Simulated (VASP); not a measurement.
# SrCa (P-6m2) in VASP: notebook

Runs on SrCa. Level: r2SCAN. Tasks: single point.

All numbers are computed with VASP 6.6.1; they aren't measurements. Logs are shortened: lines on timing, memory, paths and dates and some standing lists are left out, and cuts for length are marked.

## Step 1: The crystal as given

The structure is hexagonal, space group P-6m2 (No. 187). The conventional cell has a = 4.127 Å, b = 4.127 Å, c = 6.783 Å, α = 90.00°, β = 90.00°, γ = 120.00°. Sr (site symmetry -6m2) has 6 Sr at 4.13 Å and 6 Ca at 4.15 Å as nearest neighbours. Ca (site symmetry -6m2) is surrounded by 6 Ca at 4.13 Å and 6 Sr at 4.15 Å.

The cell comes from a database or a generator and needn't be the stable form of this composition.

## Step 2: Single point, r2SCAN

The input, POSCAR:

```
SrCa
1.0
    4.1271635691      0.0000000000      0.0000000000
   -2.0635817846      3.5742284964      0.0000000000
    0.0000000000      0.0000000000      6.7833483917
Sr Ca
1 1
Direct
    0.6666666667      0.3333333333      0.5000000000
    0.0000000000      0.0000000000      0.0000000000
```

The input, INCAR.step1:

```
SYSTEM = SrCa
  PREC = Accurate
  ENCUT = 520
  ISMEAR = 0
  SIGMA = 0.1
  LREAL = .FALSE.
  LASPH = .TRUE.
  NELM = 100
  NBANDS = 17
  GGA = PE
  ALGO = Normal
  EDIFF = 1E-4
  LWAVE = .TRUE.
  LCHARG = .FALSE.
```

The input, INCAR.step2:

```
SYSTEM = SrCa
  PREC = Accurate
  ENCUT = 520
  EDIFF = 1E-6
  ISMEAR = 0
  SIGMA = 0.1
  LREAL = .FALSE.
  LASPH = .TRUE.
  NELM = 100
  ALGO = Normal
  ISIF = 2
  LWAVE = .FALSE.
  LCHARG = .FALSE.
  METAGGA = R2SCAN
  LMIXTAU = .TRUE.
  NBANDS = 17
  ISTART = 1
```

The input, KPOINTS:

```
Automatic mesh
0
G
  12 12 6
  0 0 0
```

Potentials or basis: VASP PAW PBE potentials, release 64 (Sr_sv, Ca_sv).

The run is started by

```
$ cat potpaw_PBE.64/Sr_sv/POTCAR potpaw_PBE.64/Ca_sv/POTCAR > POTCAR
$ cp INCAR.step1 INCAR
$ mpirun -np 1 vasp_std > vasp.out
$ cp INCAR.step2 INCAR
$ mpirun -np 1 vasp_std > vasp.out
```

OUTCAR:

```text
SYSTEM = SrCa
   PREC = Accurate
   ENCUT = 520
   EDIFF = 1E-6
   ISMEAR = 0
   LREAL = .FALSE.
   LASPH = .TRUE.
   NELM = 100
   ISIF = 2
   METAGGA = R2SCAN
   ISTART = 1

 ion  position               nearest neighbor table
   1  0.667  0.333  0.500-   2 4.15   2 4.15   2 4.15   2 4.15   2 4.15   2 4.15
   2  0.000  0.000  0.000-   1 4.15   1 4.15   1 4.15   1 4.15   1 4.15   1 4.15

  LATTYP: Found a hexagonal cell.
 ALAT       =     4.1271635691
 C/A-ratio  =     1.6435860315

  Lattice vectors:

 A1 = (   4.1271635691,   0.0000000000,   0.0000000000)
 A2 = (  -2.0635817846,   3.5742284964,   0.0000000000)
 A3 = (   0.0000000000,   0.0000000000,   6.7833483917)

Analysis of symmetry for initial positions (statically):
=====================================================================
 Subroutine PRICEL returns:
 Original cell was already a primitive cell.

 Routine SETGRP: Setting up the symmetry group for a
 hexagonal supercell.

 Subroutine GETGRP returns: Found 12 space group operations
 (whereof 12 operations were pure point group operations)
 out of a pool of 24 trial point group operations.

The static configuration has the point symmetry D_3h.

Analysis of symmetry for dynamics (positions and initial velocities):
=====================================================================
 Subroutine PRICEL returns:
 Original cell was already a primitive cell.

 Routine SETGRP: Setting up the symmetry group for a
 hexagonal supercell.

 Subroutine GETGRP returns: Found 12 space group operations
 (whereof 12 operations were pure point group operations)
 out of a pool of 24 trial point group operations.

The dynamic configuration has the point symmetry D_3h.

 Subroutine INISYM returns: Found 12 space group operations
 (whereof 12 operations are pure point group operations),
 and found     1 'primitive' translations

----------------------------------------------------------------------------------------

                                     Primitive cell

  volume of cell :     100.0641

  direct lattice vectors                    reciprocal lattice vectors
     4.127163569  0.000000000  0.000000000     0.242297157  0.139890329  0.000000000
    -2.063581785  3.574228496  0.000000000     0.000000000  0.279780658  0.000000000
     0.000000000  0.000000000  6.783348392     0.000000000  0.000000000  0.147419820

  length of vectors
     4.127163569  4.127163569  6.783348392     0.279780658  0.279780658  0.147419820

  position of ions in fractional coordinates (direct lattice)
     0.666666667  0.333333333  0.500000000
     0.000000000  0.000000000  0.000000000

  ion indices of the primitive-cell ions
   primitive index   ion index
                 1           1
                 2           2

----------------------------------------------------------------------------------------

 KPOINTS: Automatic mesh

Automatic generation of k-mesh.
 Grid dimensions read from file:
 generate k-points for:   12   12    6

 Generating k-lattice:

  Cartesian coordinates                     Fractional coordinates (reciprocal lattice)
     0.020191430  0.011657527  0.000000000     0.083333333 -0.000000000  0.000000000
     0.000000000  0.023315055  0.000000000     0.000000000  0.083333333  0.000000000
     0.000000000  0.000000000  0.024569970     0.000000000  0.000000000  0.166666667

  Length of vectors
     0.023315055  0.023315055  0.024569970

  Shift w.r.t. Gamma in fractional coordinates (k-lattice)
     0.000000000  0.000000000  0.000000000

 Subroutine IBZKPT returns following result:
 ===========================================

 Found     76 irreducible k-points:

 Following reciprocal coordinates:
            Coordinates               Weight
  0.000000  0.000000  0.000000      1.000000
  0.083333  0.000000  0.000000      6.000000
  0.166667  0.000000  0.000000      6.000000
  0.250000  0.000000  0.000000      6.000000
  0.333333 -0.000000  0.000000      6.000000
  0.416667 -0.000000  0.000000      6.000000
[... 16 lines left out ...]
  0.250000  0.000000  0.166667     12.000000
  0.333333 -0.000000  0.166667     12.000000
 [... further k-points ...]
   k-points           NKPTS =     76   k-points in BZ     NKDIM =     76   number of bands    NBANDS=     17
   number of dos      NEDOS =    301   number of ions     NIONS =      2
   total plane-waves  NPLWV =  51200
   dimension x,y,z NGX =    32 NGY =   32 NGZ =   50
   dimension x,y,z NGXF=    64 NGYF=   64 NGZF=  100
   ions per type =               1   1
   NGX,Y,Z   is equivalent  to a cutoff of  12.89, 12.89, 12.25 a.u.
   NGXF,Y,Z  is equivalent  to a cutoff of  25.78, 25.78, 24.51 a.u.
 SYSTEM =  SrCa
   PREC   = accura    normal or accurate (medium, high low for compatibility)
   ISTART =      1    job   : 0-new  1-cont  2-samecut
   ICHARG =      0    charge: 1-file 2-atom 10-const
   ISPIN  =      1    spin polarized calculation?
   LNONCOLLINEAR =      F non collinear calculations
   LSORBIT =      F    spin-orbit coupling
   LASPH  =      T    aspherical Exc in radial PAW
   ENCUT  =  520.0 eV  38.22 Ry    6.18 a.u.   7.67  7.67 12.61*2*pi/ulx,y,z
   NELM   =    100;   NELMIN=  2; NELMDL=  0     # of ELM steps
   EDIFF  = 0.1E-05   stopping-criterion for ELM
   LREAL  =      F    real-space projection
   EDIFFG = 0.1E-04   stopping-criterion for IOM
   NSW    =      0    number of steps for IOM
   IBRION =     -1    ionic relax: 0-MD 1-quasi-New 2-CG
   NFREE  =      0    steps in history (QN), initial steepest desc. (CG)
   ISIF   =      2    stress and relaxation
   ISYM   =      2    0-nonsym 1-usesym 2-fastsym
   POTIM  = 0.5000    time-step for ionic-motion
   TEBEG  =    0.0;   TEEND  =   0.0 temperature during run
   PSTRESS=    0.0 pullay stress
   NELECT =      20.0000    total number of electrons
   NUPDOWN=      -1.0000    fix difference up-down
   EMIN   =  10.00;   EMAX   =-10.00  energy-range for DOS
   EFERMI =   0.00;   METHOD = LEGACY
   ISMEAR =     0;   SIGMA  =   0.10  broadening in eV -4-tet -1-fermi 0-gaus
   EFERMI_NEDOS =   21; number of points for ismear=-14 and -15
   IALGO  =     38    algorithm
   IMIX   =      4    mixing-type and parameters
     AMIX     =   0.40;   BMIX     =  1.00
     AMIX_MAG =   1.60;   BMIX_MAG =  1.00
  volume/ion in A,a.u.               =      50.03       337.63
  Fermi-wavevector in a.u.,A,eV,Ry     =   0.957177  1.808802 12.465484  0.916187
  Thomas-Fermi vector in A             =   2.086171
   LORBIT       =      0    0 simple, 1 ext, 2 COOP (PROOUT), +10 PAW based schemes
   METAGGA = R2SCAN    functional components
   LHFCALC =     F    Hartree Fock is set to
   AEXX    =    0.0000 exact exchange contribution
   IVDW    =     0    specifies the selected vdW correction
   LEPSILON=     F    determine dielectric tensor
   LRPA    =     F    only Hartree local field effects (RPA)
 non-spin polarized calculation
 Gauss-broadening in eV      SIGMA  =   0.10
  energy-cutoff  :      520.00
  volume of cell :      100.06
 maximum number of plane-waves:      2743
 NGX is ok and might be reduce to    32
   NGX = 15   NGY = 15   NGZ = 25

 number of electron      19.9999999 magnetization

 Free energy of the ion-electron system (eV)
  ---------------------------------------------------
  ext. energy  EPLUGINS =         0.00000000
  ---------------------------------------------------
  free energy    TOTEN  =       -22.07691613 eV

  energy without entropy =      -22.06690962  energy(sigma->0) =      -22.07191287

 E-fermi :   1.7115     XC(G=0):  -7.8930

 val. band max:        1.7026869362   @ k =   0.3333   0.1667   0.0000
 cond. band min:       1.7138849068   @ k =   0.1667   0.1667   0.0000
 fundamental gap:      0.0111979706
 Fermi energy:         1.7115447589

 k-point     1 :       0.0000    0.0000    0.0000
  band No.  band energies     occupation
      1     -42.4699      2.00000
      2     -36.1869      2.00000
      3     -22.5611      2.00000
      4     -22.5238      2.00000
      5     -22.5238      2.00000
      6     -17.5418      2.00000
[... 9 lines left out ...]
     16       4.7329      0.00000
     17       4.9039      0.00000

 k-point     2 :       0.0833    0.0000    0.0000
  band No.  band energies     occupation
      1     -42.4696      2.00000
      2     -36.1859      2.00000
      3     -22.5605      2.00000
      4     -22.5279      2.00000
      5     -22.5248      2.00000
      6     -17.5397      2.00000
[... 9 lines left out ...]
     16       4.7891      0.00000
     17       4.8360      0.00000

 k-point     3 :       0.1667    0.0000    0.0000
  band No.  band energies     occupation
      1     -42.4688      2.00000
      2     -36.1830      2.00000
      3     -22.5589      2.00000
      4     -22.5391      2.00000
      5     -22.5275      2.00000
      6     -17.5339      2.00000
[... 9 lines left out ...]
     16       4.6551      0.00000
     17       4.6686      0.00000

 k-point     4 :       0.2500    0.0000    0.0000
  band No.  band energies     occupation
      1     -42.4676      2.00000
      2     -36.1790      2.00000
      3     -22.5567      2.00000
      4     -22.5544      2.00000
      5     -22.5312      2.00000
      6     -17.5697      2.00000
[... 9 lines left out ...]
     16       4.7783      0.00000
     17       4.9185      0.00000
[... 343 lines left out ...]
      1     -42.4688      2.00000
      2     -36.1830      2.00000
      3     -22.5588      2.00000
      4     -22.5391      2.00000
      5     -22.5275      2.00000
      6     -17.5343      2.00000
[... 9 lines left out ...]
     16       4.6644      0.00000
     17       4.9434      0.00000

 k-point    23 :       0.2500    0.0000    0.1667
  band No.  band energies     occupation
      1     -42.4676      2.00000
      2     -36.1790      2.00000
      3     -22.5566      2.00000
      4     -22.5544      2.00000
      5     -22.5312      2.00000
      6     -17.5696      2.00000
[... 9 lines left out ...]
     16       4.7807      0.00000
     17       5.0415      0.00000

 k-point    24 :       0.3333   -0.0000    0.1667
  band No.  band energies     occupation
      1     -42.4665      2.00000
      2     -36.1750      2.00000
      3     -22.5696      2.00000
      4     -22.5544      2.00000
      5     -22.5350      2.00000
      6     -17.6236      2.00000
[... 9 lines left out ...]
     16       5.1439      0.00000
     17       5.3091      0.00000

 [... further k-points ...]
[... 5 lines left out ...]
  --------------------------------------------------------------------------------------
  -------------------------------------------------------------------------------------
  Total        0.0011659      0.0011659     -0.0023863     -0.0000000     -0.0000000     -0.0000000
  in kB        0.0186675      0.0186675     -0.0382078     -0.0000000     -0.0000000     -0.0000000
  external PRESSURE =      -0.0002909 kB  Pullay stress =       0.0000000 kB

 VOLUME and BASIS-vectors are now :
 -----------------------------------------------------------------------------
  energy-cutoff  :      520.00
  volume of cell :      100.06
      direct lattice vectors                 reciprocal lattice vectors
     4.127163569  0.000000000  0.000000000     0.242297157  0.139890329  0.000000000
    -2.063581785  3.574228496  0.000000000     0.000000000  0.279780658  0.000000000
     0.000000000  0.000000000  6.783348392     0.000000000  0.000000000  0.147419820

 POSITION                                       TOTAL-FORCE (eV/Angst)
 -----------------------------------------------------------------------------------
      2.06358      1.19141      3.39167         0.000000      0.000000      0.000000
      0.00000      0.00000      0.00000        -0.000000      0.000000      0.000000
 -----------------------------------------------------------------------------------
    total drift:                               -0.000000      0.000000      0.000000

  FREE ENERGIE OF THE ION-ELECTRON SYSTEM (eV)
  ---------------------------------------------------
  free  energy   TOTEN  =       -22.0769161255 eV

  energy  without entropy=      -22.0669096159  energy(sigma->0) =      -22.07191287
```

Wall time 5.1 min (1 thread of Intel Xeon Platinum 8259CL at 2.50GHz (Skylake/Cascade Lake), shared host); peak memory 0.33 GiB.

What came out:

| Property | Result |
| --- | --- |
| Free energy | -22.0769 eV |
| Pressure | 0.0 GPa |
| Band gap on the k mesh | none (metal or under the smearing width) |

Caveat: the PAW data sets were made with another functional, which shifts forces and pressure a little.

## Step 3: Single point, r2SCAN

The input, POSCAR:

```
SrCa
1.0
    4.1283377441      0.0000000000      0.0000000000
   -2.0641688721      3.5752453618      0.0000000000
    0.0000000000      0.0000000000      6.7887450800
Sr Ca
1 1
Direct
    0.6666666700      0.3333333300      0.5000000000
    0.0000000000      0.0000000000      0.0000000000
```

The input, INCAR.step1:

```
SYSTEM = SrCa
ALGO = Normal
EDIFF = 1E-4
ENCUT = 520
GGA = PE
ISMEAR = 0
LASPH = .TRUE.
LCHARG = .FALSE.
LREAL = .FALSE.
LWAVE = .TRUE.
NBANDS = 17
NELM = 100
PREC = Accurate
SIGMA = 0.1
```

The input, INCAR.step2:

```
SYSTEM = SrCa
ALGO = Normal
EDIFF = 1E-7
ENCUT = 520
ISIF = 2
ISMEAR = 0
ISTART = 1
LASPH = .TRUE.
LCHARG = .FALSE.
LMIXTAU = .TRUE.
LREAL = .FALSE.
LWAVE = .FALSE.
METAGGA = R2SCAN
NBANDS = 17
NELM = 100
PREC = Accurate
SIGMA = 0.1
```

The input, KPOINTS:

```
k-points
0
G
  6 6 4
  0 0 0
```

Potentials or basis: VASP PAW PBE potentials, release 64 (Sr_sv, Ca_sv).

The run is started by

```
$ cat potpaw_PBE.64/Sr_sv/POTCAR potpaw_PBE.64/Ca_sv/POTCAR > POTCAR
$ cp INCAR.step1 INCAR
$ mpirun -np 1 vasp_std > vasp.out
$ cp INCAR.step2 INCAR
$ mpirun -np 1 vasp_std > vasp.out
```

Wall time 99 s (1 thread of Intel Xeon Platinum 8259CL at 2.50GHz (Skylake/Cascade Lake), shared host); peak memory 0.24 GiB.

The run converged. Its results:

```
Free energy            : -22.0546 eV
Pressure               : 0.0 GPa
Band gap on the k mesh : none (metal or under the smearing width)
```

Stress tensor (GPa, compression positive):
```
-0.09  0.00  0.00
 0.00 -0.09  0.00
 0.00  0.00  0.13
```

Levels at points of the mesh, in eV from the Fermi level:
```
           k point  band 8  band 9  band 10  band 11  band 12  band 13
(0.00, 0.00, 0.00)  -19.15   -4.01    -1.04    -0.22     2.49     2.49
(0.50, 0.00, 0.00)  -19.19   -1.13    -0.66     0.19     0.41     1.44
(0.00, 0.00, 0.50)  -19.15   -3.03    -2.98     1.43     1.53     2.45
(0.50, 0.00, 0.50)  -19.19   -0.81    -0.62    -0.02     0.28     1.54
```

Caveat: the PAW data sets were made with another functional, which shifts forces and pressure a little.

## Step 4: Single point, r2SCAN (strain along c alone, the other axes held, atoms relaxed: +6.0 %)

The input, POSCAR:

```
SrCa
1.0
    4.1271635711      0.0000000000      0.0000000000
   -2.0635817855      3.5742284981      0.0000000000
    0.0000000000      0.0000000000      7.1903492982
Sr Ca
1 1
Direct
    0.6666666667      0.3333333333      0.5000000000
    0.0000000000      0.0000000000      0.0000000000
```

The input, INCAR.step1:

```
SYSTEM = SrCa
PREC = Accurate
ENCUT = 520
ISMEAR = 0
SIGMA = 0.1
LREAL = .FALSE.
LASPH = .TRUE.
NELM = 60
NBANDS = 17
GGA = PE
ALGO = Normal
EDIFF = 1E-4
LWAVE = .TRUE.
LCHARG = .FALSE.
```

The input, INCAR.step2:

```
SYSTEM = SrCa
PREC = Accurate
ENCUT = 520
EDIFF = 1E-6
ISMEAR = 0
SIGMA = 0.1
LREAL = .FALSE.
LASPH = .TRUE.
NELM = 60
ALGO = Normal
ISIF = 2
LWAVE = .FALSE.
LCHARG = .FALSE.
METAGGA = R2SCAN
LMIXTAU = .TRUE.
NBANDS = 17
ISTART = 1
```

The input, KPOINTS:

```
Automatic mesh
0
G
  12 12 6
  0 0 0
```

The run is started by

```
$ cat potpaw_PBE.64/Sr_sv/POTCAR potpaw_PBE.64/Ca_sv/POTCAR > POTCAR
$ cp INCAR.step1 INCAR
$ mpirun -np 1 vasp_std > vasp.out
$ cp INCAR.step2 INCAR
$ mpirun -np 1 vasp_std > vasp.out
```

It took 12 min on 1 thread of AMD EPYC 7R13, shared host; peak memory 0.31 GiB.

Results (log left out):

| Property | Result |
| --- | --- |
| Free energy | -22.0381 eV |
| Pressure | -0.8 GPa |
| Band gap on the k mesh | none (metal or under the smearing width) |

Stress tensor (GPa, compression positive):
```
-0.20  0.00  0.00
 0.00 -0.20  0.00
 0.00  0.00 -1.96
```

Levels at points of the mesh, in eV from the Fermi level:
```tsv
k point	band 7	band 8	band 9	band 10	band 11	band 12	band 13	band 14
(0.00, 0.00, 0.00)	-19.30	-19.30	-3.94	-1.25	-0.50	2.17	2.43	2.43
(0.50, 0.00, 0.00)	-19.35	-19.33	-1.05	-0.62	0.18	0.42	1.28	1.77
(0.00, 0.00, 0.50)	-19.30	-19.30	-3.08	-3.03	1.13	1.30	2.41	2.41
(0.50, 0.00, 0.50)	-19.35	-19.33	-0.75	-0.61	-0.05	0.25	1.42	1.48
```

Caveat: the PAW data sets were made with another functional, which shifts forces and pressure a little.

## Step 5: Overview

```tsv
cell	k mesh	gap on the mesh (eV)	pressure (GPa)
P-6m2, 50.03 Å³/atom	12 × 12 × 6	none	0.0
P-6m2, 50.1 Å³/atom	6 × 6 × 4	none	0.0
strain along c alone, the other axes held, atoms relaxed: +6.0 %	12 × 12 × 6	none	-0.8
```

Alike in all rows: task single point; level r2SCAN; potentials or basis VASP PAW PBE potentials, release 64 (Sr_sv, Ca_sv); no spin polarisation; cutoff (eV) 520; smearing gaussian 0.1 eV.

Caveats: the PAW data sets were made with another functional, which shifts forces and pressure a little.

Absolute energies hang on the potentials; compare differences alone.
